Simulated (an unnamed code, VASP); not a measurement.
# BaTiO3 in two plane-wave programs, part 3 of 3

Wanted: the spread between two codes on one cell, functional and k mesh. The cell is taken from a series of runs on this material, whose earlier steps may have relaxed, scaled, displaced or heated it; both programs get it as it stands.

VASP 6.6.1 and the unnamed code.

So far: Set-up; VASP: zone-centre phonons, PBEsol.

## (3) the unnamed code: zone-centre phonons, PBEsol

Level of this step: the unnamed code beside VASP: Kohn-Sham DFT, plane waves, PBEsol (unnamed code).

The unnamed code runs on its PAW soft_1 files.

The same cell, functional and mesh now go to the unnamed code, which takes its cutoff from its data sets.

File input.yaml:

```yaml
crystal:
  lattice:
    - [3.9651944559, 0.0, 0.0]
    - [0.0, 3.9651944559, 0.0]
    - [0.0, 0.0, 4.1063511798]
  atoms:
    - { symbol: O, position: [0.5, 0.5, 0.0336946088] }
    - { symbol: O, position: [0.5, 0.0, 0.5186495139] }
    - { symbol: O, position: [0.0, 0.5, 0.5186495139] }
    - { symbol: Ti, position: [0.5, 0.5, 0.477785177] }
    - { symbol: Ba, position: [0.0, 0.0, -0.0057788135] }
kpoints:
  mp_grid: { grid: [8, 8, 8] }
hamiltonian:
  xc: pbesol
  pseudopotentials: { kind: paw, paw: { folder: soft_1 }, xc_functional: pbe }
scf:
  occupations: { method: fixed }
output:
  eigenvalues: true
phonons:
  method: dfpt
  dielectric: true
  rigid_motions: translations
```

Command:

```console
dft run input.yaml --threads 4 --pin off --max-ram 16384MiB --backend cpu --events-out ev --progress --plain --runs-dir out
```

Numbers of over 12 decimals in the logs are rounded to 6 here.

The log of the run:

```text
Engine: dft, aarch64-unknown-linux-gnu
Pseudopotentials: kind: paw
Pseudopotential: O, paw, valence charge 6, recommended cutoff 420 eV (normal), soft_1/O.paw
Pseudopotential: Ti, paw, valence charge 12, recommended cutoff 420 eV (normal), soft_1/Ti.paw
Pseudopotential: Ba, paw, valence charge 10, recommended cutoff 420 eV (normal), soft_1/Ba.paw
Functional definition: PBEsol
  exchange = pbesol_x
  correlation = pbesol_c
Crystal: 5 atoms, lattice volume = 64.563 Å³
Basis set: ecut = 420 eV, 1277 PW (Γ), exchange–correlation on 54×54×60 points (8 copies of the dense FFT grid, shifted against one another)
Bands: 25, of which v1, the nominal top of the filled ones, is band 20 counted from 1 (19 counted from 0)
Symmetry: 8 space group operations
k-points: 260 of 512 (irreducible under 1 space group operation, time reversal used)
Non-local potential: O, projectors of the file, l = 0: 2, l = 1: 2, l = 2: 1
Non-local potential: Ti, projectors of the file, l = 0: 3, l = 1: 2, l = 2: 3, l = 3: 1
Non-local potential: Ba, projectors of the file, l = 0: 3, l = 1: 2, l = 2: 2, l = 3: 2
PAW form: soft (Blöchl's): semilocal exchange-correlation on the pseudo side does not see the compensation charge
PAW frozen core: O, regenerated for the run's functional, and the local potential with it (the file was generated under x = pbe(κ = 0.804, μ = 0.219515), c = pbe(β = 0.066725))
PAW frozen core: Ti, regenerated for the run's functional, and the local potential with it (the file was generated under x = pbe(κ = 0.804, μ = 0.219515), c = pbe(β = 0.066725))
PAW frozen core: Ba, regenerated for the run's functional, and the local potential with it (the file was generated under x = pbe(κ = 0.804, μ = 0.219515), c = pbe(β = 0.066725))
PAW one-centre angular grid: O, 110 points (default); XC on 64 Gauss nodes
PAW one-centre angular grid: Ti, 590 points (default); XC on 64 Gauss nodes
PAW one-centre angular grid: Ba, 194 points (default); XC on 64 Gauss nodes
Initial density: superposition of atomic densities (chi_scale 0.1, normalization cell, long waves kept (reshape's long-wave potential 0.00 eV rms))
Initial wavefunctions: pseudopotential atomic-orbital guess
Functional: x = pbesol(κ = 0.804, μ = 0.123457), c = pbesol(β = 0.046)
SCF iter   1: F=—  HF=-10028.068337 eV  |F-HF|=—  |Δ(HF+E_count)|=         —  Δρ=5.64e-2  dr2=2.01e0  ethr=3.10e-3  ⟨swp⟩=4.9  Hψ=25354  notcnv=0  defer=517
preconditioner: auto → Resta (q_TF=auto, 2.519 Å⁻¹)  ε∞=5.8  [insulator: Δε(μ)=2.079 eV  Ē_g=11.549 eV  n_scr=18 (ndim 8)  ℏωp=25.3 eV  f_vac=0.000  ε∞_Penn≈5.8]
SCF iter   2: F=—  HF=-10027.700621 eV  |F-HF|=—  |Δ(HF+E_count)|=   3.68e-1  Δρ=2.36e-2  dr2=4.87e-1  ethr=3.10e-3  ⟨swp⟩=2.6  Hψ=12382  notcnv=0  defer=303
SCF iter   3: F=—  HF=-10027.652363 eV  |F-HF|=—  |Δ(HF+E_count)|=   4.83e-2  Δρ=1.53e-2  dr2=1.40e-1  ethr=1.22e-3  ⟨swp⟩=2.1  Hψ=10430  notcnv=0  defer=518
SCF iter   4: F=—  HF=-10027.635190 eV  |F-HF|=—  |Δ(HF+E_count)|=   1.72e-2  Δρ=7.82e-3  dr2=4.52e-2  ethr=3.49e-4  ⟨swp⟩=2.0  Hψ=9902  notcnv=0  defer=523
SCF iter   5: F=—  HF=-10027.629324 eV  |F-HF|=—  |Δ(HF+E_count)|=   5.87e-3  Δρ=2.35e-3  dr2=3.78e-3  ethr=1.13e-4  ⟨swp⟩=2.0  Hψ=9081  notcnv=0  defer=713
SCF iter   6: F=—  HF=-10027.629406 eV  |F-HF|=—  |Δ(HF+E_count)|=   8.18e-5  Δρ=1.11e-3  dr2=6.81e-4  ethr=9.45e-6  ⟨swp⟩=2.0  Hψ=9927  notcnv=0  defer=773
SCF iter   7: F=—  HF=-10027.629333 eV  |F-HF|=—  |Δ(HF+E_count)|=   7.31e-5  Δρ=1.66e-4  dr2=1.19e-5  ethr=1.70e-6  ⟨swp⟩=2.0  Hψ=10131  notcnv=0  defer=500
SCF iter   8: F=—  HF=-10027.629342 eV  |F-HF|=—  |Δ(HF+E_count)|=   8.98e-6  Δρ=4.61e-5  dr2=1.33e-6  ethr=2.98e-8  ⟨swp⟩=2.2  Hψ=10357  notcnv=0  defer=260
SCF iter   9: F=—  HF=-10027.629343 eV  |F-HF|=—  |Δ(HF+E_count)|=   8.55e-7  Δρ=7.18e-6  dr2=4.28e-8  ethr=3.34e-9  ⟨swp⟩=2.8  Hψ=11569  notcnv=0  defer=260
SCF iter  10: F=—  HF=-10027.629343 eV  |F-HF|=—  |Δ(HF+E_count)|=   1.23e-8  Δρ=3.00e-6  dr2=5.62e-9  ethr=1.07e-10  ⟨swp⟩=2.3  Hψ=8594  notcnv=0  defer=260
SCF iter  11: F=—  HF=-10027.629343 eV  |F-HF|=—  |Δ(HF+E_count)|=  6.04e-10  Δρ=4.71e-7  dr2=1.79e-10  ethr=1.40e-11  ⟨swp⟩=2.3  Hψ=9696  notcnv=0  defer=260
SCF iter  12: F=-10027.629343 eV  HF=-10027.629343 eV  |F-HF|=3.64e-12  |Δ(HF+E_count)|=  7.28e-12  Δρ=1.04e-7  dr2=8.18e-12  ethr=1.00e-12  ⟨swp⟩=11.3  Hψ=39045  notcnv=0
SCF 1 converged in 12 iterations: F = -10027.629343 eV  dr2 = 8.18e-12
  greatest PAW one-centre occupation: 0.998 electrons in one spin orbital (limit 2), on the Ti atom at site 3 (counted from 0), in its partial waves of l = 0
DFPT response loops at Γ: preconditioner auto → none (the input reference at scf.mixing.eps_inf says where Resta's filter doesn't serve); β = 0.50; Broyden in place of MSR1
── the response to a field inside a basis, on 8×8×8 k-points: an SCF that follows is theirs, and a resumed run solves both again ──
Bands: 21, of which v1, the nominal top of the filled ones, is band 20 counted from 1 (19 counted from 0)
k-points: 40 of 512 (time reversal used)
Initial density: handed on by an earlier stage of this run
Initial wavefunctions: pseudopotential atomic-orbital guess (no wavefunctions were taken with the density)
Eigensolver: Dense (40 Hₖ)
SCF iter   1: F=—  HF=-10027.620989 eV  |F-HF|=—  |Δ(HF+E_count)|=         —  Δρ=3.19e-4  dr2=1.28e-5  ethr=1.00e-1
preconditioner: auto → Resta (q_TF=auto, 2.519 Å⁻¹)  ε∞=6.9  [insulator: Δε(μ)=2.085 eV  Ē_g=10.775 eV  n_scr=18 (ndim 8)  ℏωp=26.1 eV  f_vac=0.000  ε∞_Penn≈6.9]
SCF iter   2: F=—  HF=-10027.620991 eV  |F-HF|=—  |Δ(HF+E_count)|=   2.49e-6  Δρ=1.48e-4  dr2=6.72e-6  ethr=3.20e-8
SCF iter   3: F=—  HF=-10027.620992 eV  |F-HF|=—  |Δ(HF+E_count)|=   8.81e-7  Δρ=8.25e-5  dr2=1.50e-6  ethr=1.68e-8
SCF iter   4: F=-10027.620992 eV  HF=-10027.620992 eV  |F-HF|=1.33e-8  |Δ(HF+E_count)|=   9.24e-8  Δρ=1.15e-5  dr2=6.10e-8  ethr=3.76e-9
SCF 1 converged in 4 iterations: F = -10027.620992 eV  dr2 = 6.10e-8
DFPT response loops at Γ: mixed as the last ones told, above
SCF converged after 12 iterations
Free energy (F): -10027.629343 eV
Harris-Foulkes:  -10027.629343 eV  (|F-HF|=3.64e-12)
Internal energy: -10027.629343 eV  (E = F + TS)
E sigma→0 (E₀):  -10027.629343 eV
Fermi energy:    10.183539 eV
--- Per-component energies (eV) ---
  E_band       = -148.359343
  E_kinetic    = 944.517795
  E_local      = -2201.047101  (includes V_loc(G=0)·N_el)
  E_nonlocal   = 310.908930
  E_hartree    = 844.163736
  E_xc         = -527.113491
  E_vxc        = -549.643969  (∫ρ·V_xc dr)
  E_paw        = -6595.215410  (= ΣΔE_a)
  E_vpaw       = -341.424696  (= ΣTr[D̂ρ^β])
  E_aug_tail   = 0.002210  (compensation charges beyond the density's cutoff)
  E_ewald      = -2804.242697
  E_core_change = 0.396686  (= ΣΔE_core)
  E_smearing   = -0.000000  (= −TS)
  E_closure    = 0.000000  (closes the sum)
  Σ components = -10027.629343   (vs F -10027.629343, Δ=0.00e0)
--- Band table (eV; the first three rows and the last of 260) ---
  k-point 0: bands = [... 16 lower, 8.8570, 9.5375, 9.7241, 9.7241, 12.0211, 12.5258, 12.5258, 14.4068, ... 1 higher]
  k-point 1: bands = [... 16 lower, 8.7387, 9.2694, 9.6924, 9.6924, 12.0377, 12.7213, 12.7213, 14.4036, ... 1 higher]
  k-point 2: bands = [... 16 lower, 8.4790, 8.7429, 9.6072, 9.6072, 12.0785, 13.1709, 13.1709, 14.4018, ... 1 higher]
  k-point 259: bands = [... 16 lower, 7.6797, 9.8557, 9.8557, 10.1835, 14.3798, 14.3798, 14.4555, 16.4665, ... 1 higher]
--- Phonons (Γ-DFPT): 9 representative perturbations + reference, on 260 of 512 k-points (Σ response iterations 29) ---
  k mesh reduced under 1 symmetry operation, with k and −k counted as one. Each operation leaves every solved perturbation unchanged. A smaller set is not considered because the run solves the response to a homogeneous field
  ASR residual: 1.690e-4 → 0.000e0 eV/Å²; symmetrization residual: 1.978e-5 eV/Å²
  ASR residual per site (eV/Å²): 1.69e-4 3.15e-5 3.15e-5 1.65e-4 1.21e-5
  Γ frequencies (cm⁻¹): -118.91 -118.91 0.00 0.00 0.00 153.84 163.55 163.55 277.49 286.23 286.23 344.91 458.93 458.93 538.35
  ε∞ (high-frequency dielectric tensor):
        6.338672     0.000000    -0.000000
        0.000000     6.338672     0.000000
       -0.000000     0.000000     5.478134
  softest optical mode at Γ: -118.91 cm⁻¹; the repairs (sum rule, projections) moved no ω² at Γ by more than (2.81 cm⁻¹)²
  Born effective charges Z* (e; rows j = field, columns β = displacement):
    site 0:
        -1.98001    0.00000   -0.00000
         0.00000   -1.98001    0.00000
         0.00000    0.00000   -4.36978
    site 1:
        -2.12879    0.00000   -0.00000
         0.00000   -5.55884    0.00000
        -0.00000    0.00000   -1.91496
    site 2:
        -5.55884    0.00000    0.00000
         0.00000   -2.12879    0.00000
         0.00000    0.00000   -1.91496
    site 3:
         6.92713    0.00000   -0.00000
         0.00000    6.92713    0.00000
        -0.00000    0.00000    5.31379
    site 4:
         2.74052    0.00000   -0.00000
         0.00000    2.74052    0.00000
        -0.00000    0.00000    2.88590
  Z* charge neutrality: 1.091e-3 e pre-enforcement
  solved inside a basis spanned on kpoints, on 8×8×8 k-points, its susceptibility summed on 12×12×12: ε∞ is read to err by 1.8e-2, Z* by 2.5e-2 e (field_mesh: kpoints solves on kpoints); Z* is corrected for what the basis lacks
  optical modes at Γ without the LO–TO term, one row a degenerate level:
      ω (cm⁻¹)  modes    IR ((D/Å)²/amu)
       -118.91      2           151.1367
        153.84      1             5.9703
        163.55      2             3.6495
        277.49      1             0.0000
        286.23      2             0.9987
        344.91      1            28.8148
[...]
optical modes at Γ + LO–TO along q̂ = [1.0000, 0.0000, 0.0000]:
      ω (cm⁻¹)  modes    IR ((D/Å)²/amu)
[...]
optical modes at Γ + LO–TO along q̂ = [0.0000, 1.0000, 0.0000]:
      ω (cm⁻¹)  modes    IR ((D/Å)²/amu)
[...]
optical modes at Γ + LO–TO along q̂ = [0.0000, 0.0000, 1.0000]:
      ω (cm⁻¹)  modes    IR ((D/Å)²/amu)
       -118.91      2           151.1367
        163.55      2             3.6495
        184.44      1             0.4584
        277.49      1             0.0000
        286.23      2             0.9987
        450.42      1             4.1023
        458.93      2             6.4890
        718.25      1            48.5587
```

The job ended after 3 min (4 threads of Arm Neoverse V1, shared host; peak memory 2 GiB).

## (4) Differences

Known differences besides the potentials themselves: fixed occupations in the unnamed code, narrow Gaussian smearing in VASP; VASP's response is taken on the typed mesh, the unnamed code refines its own for the field response alone; the cutoff is 420 eV in the unnamed code and 600 eV in VASP; the unnamed code makes its cores anew for this functional, VASP keeps those of its PBE data sets. Total energies have different zeros and are not compared.

The two programs side by side:

| quantity | unnamed code | VASP | difference |
| --- | --- | --- | --- |
| ε∞ xx | 6.34 | 6.38 | -0.61 % |
| ε∞ yy | 6.34 | 6.38 | -0.61 % |
| ε∞ zz | 5.48 | 5.49 | -0.25 % |
| Born charge of O1 (mean of the diagonal) (e) | -2.78 | -2.77 | -0.01 |
| Born charge of Ti4 (mean of the diagonal) (e) | 6.39 | 6.42 | -0.03 |
| Born charge of Ba5 (mean of the diagonal) (e) | 2.79 | 2.77 | +0.02 |
| optical mode 1 to 2 (imaginary, printed as negative) (cm⁻¹) | -118.9 | -101.9 | -17.1 |
| optical mode 3 (cm⁻¹) | 153.8 | 165.4 | -6.99 % |
| optical mode 4 to 5 (cm⁻¹) | 163.6 | 173.5 | -5.73 % |
| optical mode 6 (cm⁻¹) | 277.5 | 286.2 | -3.03 % |
| optical mode 7 to 8 (cm⁻¹) | 286.2 | 294.8 | -2.90 % |
| optical mode 9 (cm⁻¹) | 344.9 | 351.1 | -1.75 % |
| optical mode 10 to 11 (cm⁻¹) | 458.9 | 462.9 | -0.85 % |
| optical mode 12 (cm⁻¹) | 538.4 | 547.6 | -1.70 % |

Modes are paired by rising frequency, not by their patterns, so a pair may set unlike modes beside each other; they are those without the splitting of longitudinal modes.

## (5) Summary of results

```yaml
r_m_s_difference_of_the_optical_zone_centre_modes_each_program_s_sorted_by_frequency_zone_centre_phonons_pbesol: 10 cm⁻¹
difference_in_optical_mode_3_zone_centre_phonons_pbesol: -7.0 %
```

**Reading.** The r.m.s. difference of the optical zone-centre modes, each program's sorted by frequency is 10 cm⁻¹ (zone-centre phonons, PBEsol). Among the rows given in per cent, the largest difference of the zone-centre phonons, PBEsol pair is in optical mode 3, -7.0 %. What causes the difference of the zone-centre phonons, PBEsol pair stays open here. Such differences can come from data sets, numerical settings and the points named under the comparisons, not from the functional's error against experiment.

[Lines on the potential files, build, host, timing and source positions are cut from VASP's logs without a mark.]

[Logs are printed without paths, hosts, clocks, repeated set-up lines and the standing remarks that a program may print on its own settings, such as how far it seeks lower states.]

[Hosts, paths, dates, database ids (printed as entryN), source tags and the programs' standing remarks are cut or masked in the printed files.]

[VASP runs that did not converge can be left out without a line of their own.]
